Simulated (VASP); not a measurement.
# Si (P6/mmm) in VASP: further runs

Runs on Si. Level: r2SCAN. Tasks: single point.

Program: VASP 6.6.1. These are calculated values, not measurements. Logs are shortened: lines on timing, memory, paths and dates and some standing lists are left out, and cuts for length are marked.

## (1) The cell of the first run

The structure is hexagonal, space group P6/mmm (No. 191). The conventional cell has a = 2.463 Å, b = 2.463 Å, c = 2.466 Å, α = 90.00°, β = 90.00°, γ = 120.00°. Si (site symmetry 6/mmm) is surrounded by 8 Si at 2.46 to 2.47 Å.

This isn't the form of Si at room conditions, which is diamond.

## (2) Single point, r2SCAN (strain -0.0600 x Voigt [1, 1, 0, 0, 0, 0], atoms carried along)

POSCAR reads:

```
Si
1.0
    2.4633102460      0.0000000000      0.0000000000
   -1.2316551230      2.1332892504      0.0000000000
    0.0000000000      0.0000000000      2.4663543900
Si
1
Direct
    0.0000000000      0.0000000000      0.0000000000
```

INCAR.step1 reads:

```
  ALGO = Normal
  EDIFF = 1E-4
  ENCUT = 520
  GGA = PE
  ISMEAR = 0
  LASPH = T
  LCHARG = F
  LREAL = F
  LWAVE = T
  NBANDS = 8
  NELM = 80
  PREC = Accurate
  SIGMA = 0.15
```

INCAR.step2 reads:

```
  ALGO = Normal
  EDIFF = 1E-6
  ENCUT = 520
  ISIF = 2
  ISMEAR = 0
  ISTART = 1
  LASPH = T
  LCHARG = T
  LELF = T
  LMIXTAU = T
  LREAL = F
  LVHAR = T
  LWAVE = F
  METAGGA = R2SCAN
  NBANDS = 8
  NELM = 80
  PREC = Accurate
  SIGMA = 0.15
```

KPOINTS reads:

```
k-points
0
Gamma
  24 24 20
```

Potentials or basis: VASP PAW PBE potentials, release 64 (Si).

Command:

```bash
$ cat potpaw_PBE.64/Si/POTCAR > POTCAR
$ cp INCAR.step1 INCAR
$ mpirun -np 1 vasp_std > vasp.out
$ cp INCAR.step2 INCAR
$ mpirun -np 1 vasp_std > vasp.out
```

OUTCAR:

```text
EDIFF = 1E-6
   ENCUT = 520
   ISIF = 2
   ISMEAR = 0
   ISTART = 1
   LASPH = T
   LREAL = F
   METAGGA = R2SCAN
   NELM = 80
   PREC = Accurate

 ion  position               nearest neighbor table
   1  0.000  0.000  0.000-

  LATTYP: Found a hexagonal cell.
 ALAT       =     2.4633102460
 C/A-ratio  =     1.0012357940

  Lattice vectors:

 A1 = (   2.4633102460,   0.0000000000,   0.0000000000)
 A2 = (  -1.2316551230,   2.1332892504,   0.0000000000)
 A3 = (   0.0000000000,   0.0000000000,   2.4663543900)

Analysis of symmetry for initial positions (statically):
=====================================================================
 Subroutine PRICEL returns:
 Original cell was already a primitive cell.

 Routine SETGRP: Setting up the symmetry group for a
 hexagonal supercell.

 Subroutine GETGRP returns: Found 24 space group operations
 (whereof 24 operations were pure point group operations)
 out of a pool of 24 trial point group operations.

The static configuration has the point symmetry D_6h.

Analysis of symmetry for dynamics (positions and initial velocities):
=====================================================================
 Subroutine PRICEL returns:
 Original cell was already a primitive cell.

 Routine SETGRP: Setting up the symmetry group for a
 hexagonal supercell.

 Subroutine GETGRP returns: Found 24 space group operations
 (whereof 24 operations were pure point group operations)
 out of a pool of 24 trial point group operations.

The dynamic configuration has the point symmetry D_6h.

 Subroutine INISYM returns: Found 24 space group operations
 (whereof 24 operations are pure point group operations),
 and found     1 'primitive' translations

----------------------------------------------------------------------------------------

                                     Primitive cell

  volume of cell :      12.9606

  direct lattice vectors                    reciprocal lattice vectors
     2.463310246  0.000000000  0.000000000     0.405957797  0.234379843  0.000000000
    -1.231655123  2.133289250  0.000000000     0.000000000  0.468759686  0.000000000
     0.000000000  0.000000000  2.466354390     0.000000000  0.000000000  0.405456736

  length of vectors
     2.463310246  2.463310246  2.466354390     0.468759686  0.468759686  0.405456736

  position of ions in fractional coordinates (direct lattice)
     0.000000000  0.000000000  0.000000000

  ion indices of the primitive-cell ions
   primitive index   ion index
                 1           1

----------------------------------------------------------------------------------------

 KPOINTS: k-points

Automatic generation of k-mesh.
 Grid dimensions read from file:
 generate k-points for:   24   24   20

 Generating k-lattice:

  Cartesian coordinates                     Fractional coordinates (reciprocal lattice)
     0.016914908  0.009765827  0.000000000     0.041666667  0.000000000  0.000000000
     0.000000000  0.019531654  0.000000000     0.000000000  0.041666667  0.000000000
     0.000000000  0.000000000  0.020272837     0.000000000  0.000000000  0.050000000

  Length of vectors
     0.019531654  0.019531654  0.020272837

  Shift w.r.t. Gamma in fractional coordinates (k-lattice)
     0.000000000  0.000000000  0.000000000

 Subroutine IBZKPT returns following result:
 ===========================================

 Found    671 irreducible k-points:

 Following reciprocal coordinates:
            Coordinates               Weight
  0.000000  0.000000  0.000000      1.000000
  0.041667  0.000000  0.000000      6.000000
  0.083333  0.000000  0.000000      6.000000
  0.125000  0.000000  0.000000      6.000000
  0.166667 -0.000000  0.000000      6.000000
  0.208333  0.000000  0.000000      6.000000
[... 16 lines left out ...]
  0.416667  0.041667  0.000000     12.000000
  0.458333  0.041667  0.000000     12.000000
 [... further k-points ...]
   k-points           NKPTS =    671   k-points in BZ     NKDIM =    671   number of bands    NBANDS=      8
   number of dos      NEDOS =    301   number of ions     NIONS =      1
   total plane-waves  NPLWV =   5832
   dimension x,y,z NGX =    18 NGY =   18 NGZ =   18
   dimension x,y,z NGXF=    36 NGYF=   36 NGZF=   36
   ions per type =               1
   NGX,Y,Z   is equivalent  to a cutoff of  12.15, 12.15, 12.13 a.u.
   NGXF,Y,Z  is equivalent  to a cutoff of  24.30, 24.30, 24.27 a.u.
 SYSTEM =  unknown system
   PREC   = accura    normal or accurate (medium, high low for compatibility)
   ISTART =      1    job   : 0-new  1-cont  2-samecut
   ICHARG =      0    charge: 1-file 2-atom 10-const
   ISPIN  =      1    spin polarized calculation?
   LNONCOLLINEAR =      F non collinear calculations
   LSORBIT =      F    spin-orbit coupling
   LASPH  =      T    aspherical Exc in radial PAW
   ENCUT  =  520.0 eV  38.22 Ry    6.18 a.u.   4.58  4.58  4.59*2*pi/ulx,y,z
   NELM   =     80;   NELMIN=  2; NELMDL=  0     # of ELM steps
   EDIFF  = 0.1E-05   stopping-criterion for ELM
   LREAL  =      F    real-space projection
   EDIFFG = 0.1E-04   stopping-criterion for IOM
   NSW    =      0    number of steps for IOM
   IBRION =     -1    ionic relax: 0-MD 1-quasi-New 2-CG
   NFREE  =      0    steps in history (QN), initial steepest desc. (CG)
   ISIF   =      2    stress and relaxation
   ISYM   =      2    0-nonsym 1-usesym 2-fastsym
   POTIM  = 0.5000    time-step for ionic-motion
   TEBEG  =    0.0;   TEEND  =   0.0 temperature during run
   PSTRESS=    0.0 pullay stress
   NELECT =       4.0000    total number of electrons
   NUPDOWN=      -1.0000    fix difference up-down
   EMIN   =  10.00;   EMAX   =-10.00  energy-range for DOS
   EFERMI =   0.00;   METHOD = LEGACY
   ISMEAR =     0;   SIGMA  =   0.15  broadening in eV -4-tet -1-fermi 0-gaus
   EFERMI_NEDOS =   21; number of points for ismear=-14 and -15
   IALGO  =     38    algorithm
   IMIX   =      4    mixing-type and parameters
     AMIX     =   0.40;   BMIX     =  1.00
     AMIX_MAG =   1.60;   BMIX_MAG =  1.00
  volume/ion in A,a.u.               =      12.96        87.46
  Fermi-wavevector in a.u.,A,eV,Ry     =   1.106335  2.090670 16.653225  1.223977
  Thomas-Fermi vector in A             =   2.242835
   LORBIT       =      0    0 simple, 1 ext, 2 COOP (PROOUT), +10 PAW based schemes
   METAGGA = R2SCAN    functional components
   LHFCALC =     F    Hartree Fock is set to
   AEXX    =    0.0000 exact exchange contribution
   IVDW    =     0    specifies the selected vdW correction
   LEPSILON=     F    determine dielectric tensor
   LRPA    =     F    only Hartree local field effects (RPA)
 non-spin polarized calculation
 Gauss-broadening in eV      SIGMA  =   0.15
  energy-cutoff  :      520.00
  volume of cell :       12.96
 maximum number of plane-waves:       364
   NGX =  9   NGY =  9   NGZ =  9

 number of electron       4.0000000 magnetization

 Free energy of the ion-electron system (eV)
  ---------------------------------------------------
  ext. energy  EPLUGINS =         0.00000000
  ---------------------------------------------------
  free energy    TOTEN  =        -8.18225777 eV

  energy without entropy =       -8.17883720  energy(sigma->0) =       -8.18054748

 E-fermi :  11.3845     XC(G=0): -12.2207

 val. band max:       11.3697678489   @ k =   0.2083   0.1667   0.2500
 cond. band min:      11.3862525581   @ k =   0.3750   0.1250   0.4000
 fundamental gap:      0.0164847092
 Fermi energy:        11.3845250849

 k-point     1 :       0.0000    0.0000    0.0000
  band No.  band energies     occupation
      1      -4.7830      2.00000
      2      18.5719      0.00000
      3      18.6005      0.00000
      4      25.4234      0.00000
      5      25.4234      0.00000
      6      25.6825      0.00000
      7      25.6825      0.00000
      8      31.8077      0.00000

 k-point     2 :       0.0417    0.0000    0.0000
  band No.  band energies     occupation
      1      -4.7245      2.00000
      2      18.5275      0.00000
      3      18.6506      0.00000
      4      24.1092      0.00000
      5      24.4132      0.00000
      6      26.3380      0.00000
      7      26.7911      0.00000
      8      32.4952      0.00000

 k-point     3 :       0.0833    0.0000    0.0000
  band No.  band energies     occupation
      1      -4.5491      2.00000
      2      18.3381      0.00000
      3      18.8007      0.00000
      4      22.4309      0.00000
      5      23.3830      0.00000
      6      26.5016      0.00000
      7      28.1161      0.00000
      8      34.1435      0.00000

 k-point     4 :       0.1250    0.0000    0.0000
  band No.  band energies     occupation
      1      -4.2570      2.00000
      2      17.7812      0.00000
      3      19.0509      0.00000
      4      20.9889      0.00000
      5      22.4496      0.00000
      6      26.4041      0.00000
      7      29.5391      0.00000
      8      35.9295      0.00000

 k-point     5 :       0.1667   -0.0000    0.0000
  band No.  band energies     occupation
      1      -3.8490      2.00000
      2      16.5768      0.00000
      3      19.4010      0.00000
      4      20.1661      0.00000
      5      21.6147      0.00000
      6      26.2825      0.00000
      7      31.0555      0.00000
      8      37.1232      0.00000
[... 177 lines left out ...]
 k-point    22 :       0.3750    0.0417    0.0000
  band No.  band energies     occupation
      1       0.4664      2.00000
      2       7.1596      2.00000
      3      17.2040      0.00000
      4      20.6037      0.00000
      5      23.1283      0.00000
      6      28.5945      0.00000
      7      29.1223      0.00000
      8      34.5495      0.00000

 k-point    23 :       0.4167    0.0417    0.0000
  band No.  band energies     occupation
      1       1.5995      2.00000
      2       5.6243      2.00000
      3      17.0279      0.00000
      4      20.4989      0.00000
      5      24.0958      0.00000
      6      27.7962      0.00000
      7      29.5582      0.00000
      8      33.1934      0.00000

 k-point    24 :       0.4583    0.0417    0.0000
  band No.  band energies     occupation
      1       2.8348      2.00000
      2       4.1871      2.00000
      3      16.9389      0.00000
      4      20.4439      0.00000
      5      25.0659      0.00000
      6      26.6453      0.00000
      7      30.6612      0.00000
      8      31.8846      0.00000

 [... further k-points ...]
[... 5 lines left out ...]
  --------------------------------------------------------------------------------------
  -------------------------------------------------------------------------------------
  Total        2.2633390      2.2633390      0.6932260      0.0000000     -0.0000000      0.0000000
  in kB      279.7923617    279.7923617     85.6961099      0.0000000     -0.0000000      0.0000000
  external PRESSURE =     215.0936111 kB  Pullay stress =       0.0000000 kB

 VOLUME and BASIS-vectors are now :
 -----------------------------------------------------------------------------
  energy-cutoff  :      520.00
  volume of cell :       12.96
      direct lattice vectors                 reciprocal lattice vectors
     2.463310246  0.000000000  0.000000000     0.405957797  0.234379843  0.000000000
    -1.231655123  2.133289250  0.000000000     0.000000000  0.468759686  0.000000000
     0.000000000  0.000000000  2.466354390     0.000000000  0.000000000  0.405456736

 POSITION                                       TOTAL-FORCE (eV/Angst)
 -----------------------------------------------------------------------------------
      0.00000      0.00000      0.00000         0.000000      0.000000      0.000000
 -----------------------------------------------------------------------------------
    total drift:                               -0.000000      0.000000      0.000000

  FREE ENERGIE OF THE ION-ELECTRON SYSTEM (eV)
  ---------------------------------------------------
  free  energy   TOTEN  =        -8.1822577713 eV

  energy  without entropy=       -8.1788371956  energy(sigma->0) =       -8.18054748
```

It took 2.3 min on 1 thread of AMD EPYC 9R45 (Zen 5), shared host; peak memory 0.13 GiB.

What came out:

- Free energy: -8.1823 eV
- Pressure: 21.5 GPa
- Band gap on the k mesh: none (metal or under the smearing width)

Stress tensor (GPa, compression positive):
```
27.98  0.00  0.00
 0.00 27.98  0.00
 0.00  0.00  8.57
```

Caveat: so large a pressure means that the cell lies far from this level's equilibrium, or that cutoff or potentials fall short; the potentials were made for another functional, which shifts forces and pressure.

## (3) Single point, r2SCAN (strain -0.0450 x Voigt [1, 1, 0, 0, 0, 0], atoms carried along)

POSCAR reads:

```
Si
1.0
    2.5026183882      0.0000000000      0.0000000000
   -1.2513091941      2.1673311002      0.0000000000
    0.0000000000      0.0000000000      2.4663543900
Si
1
Direct
    0.0000000000      0.0000000000      0.0000000000
```

INCAR.step1 reads:

```
PREC = Accurate ; ENCUT = 520
ISMEAR = 0 ; SIGMA = 0.15
LREAL = False ; LASPH = True
NELM = 80 ; NBANDS = 8
GGA = PE ; ALGO = Normal
EDIFF = 1E-4 ; LWAVE = True
LCHARG = False
```

INCAR.step2 reads:

```
PREC = Accurate ; ENCUT = 520
EDIFF = 1E-6 ; ISMEAR = 0
SIGMA = 0.15 ; LREAL = False
LASPH = True ; NELM = 80
ALGO = Normal ; ISIF = 2
LWAVE = False ; LCHARG = True
METAGGA = R2SCAN ; LMIXTAU = True
LELF = True ; LVHAR = True
NBANDS = 8 ; ISTART = 1
```

KPOINTS reads:

```
Automatic mesh
0
Gamma
  24 24 20
```

Potentials or basis: VASP PAW PBE potentials, release 64 (Si).

Command:

```bash
$ cat potpaw_PBE.64/Si/POTCAR > POTCAR
$ cp INCAR.step1 INCAR
$ mpirun -np 1 vasp_std > vasp.out
$ cp INCAR.step2 INCAR
$ mpirun -np 1 vasp_std > vasp.out
```

OUTCAR:

```text
PREC = Accurate
   ENCUT = 520
   EDIFF = 1E-6
   ISMEAR = 0
   LREAL = False
   LASPH = True
   NELM = 80
   ISIF = 2
   METAGGA = R2SCAN
   ISTART = 1

 ion  position               nearest neighbor table
   1  0.000  0.000  0.000-

  LATTYP: Found a hexagonal cell.
 ALAT       =     2.5026183882
 C/A-ratio  =     0.9855095773

  Lattice vectors:

 A1 = (   2.5026183882,   0.0000000000,   0.0000000000)
 A2 = (  -1.2513091941,   2.1673311002,   0.0000000000)
 A3 = (   0.0000000000,   0.0000000000,   2.4663543900)

[... 443 lines left out ...]
      8      31.3391      0.00000

 [... further k-points ...]

------------------------ aborting loop because EDIFF is reached ----------------------------------------

  FORCE on cell =-STRESS in cart. coord.  units (eV):
  Direction    XX          YY          ZZ          XY          YZ          ZX
  --------------------------------------------------------------------------------------
  -------------------------------------------------------------------------------------
  Total        1.6790161      1.6790161      0.5069173      0.0000000     -0.0000000      0.0000000
  in kB      201.0898147    201.0898147     60.7116923      0.0000000     -0.0000000      0.0000000
  external PRESSURE =     154.2971072 kB  Pullay stress =       0.0000000 kB

 VOLUME and BASIS-vectors are now :
 -----------------------------------------------------------------------------
  energy-cutoff  :      520.00
  volume of cell :       13.38
      direct lattice vectors                 reciprocal lattice vectors
     2.502618388  0.000000000  0.000000000     0.399581496  0.230698484  0.000000000
    -1.251309194  2.167331100  0.000000000     0.000000000  0.461396969  0.000000000
     0.000000000  0.000000000  2.466354390     0.000000000  0.000000000  0.405456736

 POSITION                                       TOTAL-FORCE (eV/Angst)
 -----------------------------------------------------------------------------------
      0.00000      0.00000      0.00000        -0.000000      0.000000      0.000000
 -----------------------------------------------------------------------------------
    total drift:                               -0.000000     -0.000000     -0.000000

  FREE ENERGIE OF THE ION-ELECTRON SYSTEM (eV)
  ---------------------------------------------------
  free  energy   TOTEN  =        -8.2445102328 eV

  energy  without entropy=       -8.2407751135  energy(sigma->0) =       -8.24264267
```

OSZICAR.step1:

```text
N       E                     dE             d eps       ncg     rms          rms(c)
DAV:   1    -0.241677410370E+01   -0.24168E+01   -0.18538E+03 11784   0.384E+02
DAV:   2    -0.501479619501E+01   -0.25980E+01   -0.25060E+01 15712   0.312E+01
DAV:   3    -0.502935446894E+01   -0.14558E-01   -0.14552E-01 12320   0.241E+00
DAV:   4    -0.502936879949E+01   -0.14331E-04   -0.14330E-04 17520   0.804E-02
DAV:   5    -0.502936880262E+01   -0.31337E-08   -0.45269E-08 12400   0.782E-04    0.354E+00
DAV:   6    -0.502407101443E+01    0.52978E-02   -0.85324E-04 13112   0.170E-01    0.204E+00
DAV:   7    -0.502035658349E+01    0.37144E-02   -0.22038E-03 12344   0.282E-01    0.172E-01
DAV:   8    -0.502035909809E+01   -0.25146E-05   -0.18094E-05 10792   0.360E-02
   1 F= -.50203591E+01 E0= -.50183486E+01  d E =-.402096E-02
```

It took 3.7 min on 1 thread of AMD EPYC 9R45 (Zen 5), shared host; peak memory 0.13 GiB.

Results:

```yaml
Free_energy: -8.2445 eV
Pressure: 15.4 GPa
Band_gap_on_the_k_mesh: none (metal or under the smearing width)
```

Stress tensor (GPa, compression positive):
```
20.11  0.00  0.00
 0.00 20.11  0.00
 0.00  0.00  6.07
```

Caveat: so large a pressure means that the cell lies far from this level's equilibrium, or that cutoff or potentials fall short; the potentials were made for another functional, which shifts forces and pressure.

(Continued in part 2 of 2.)
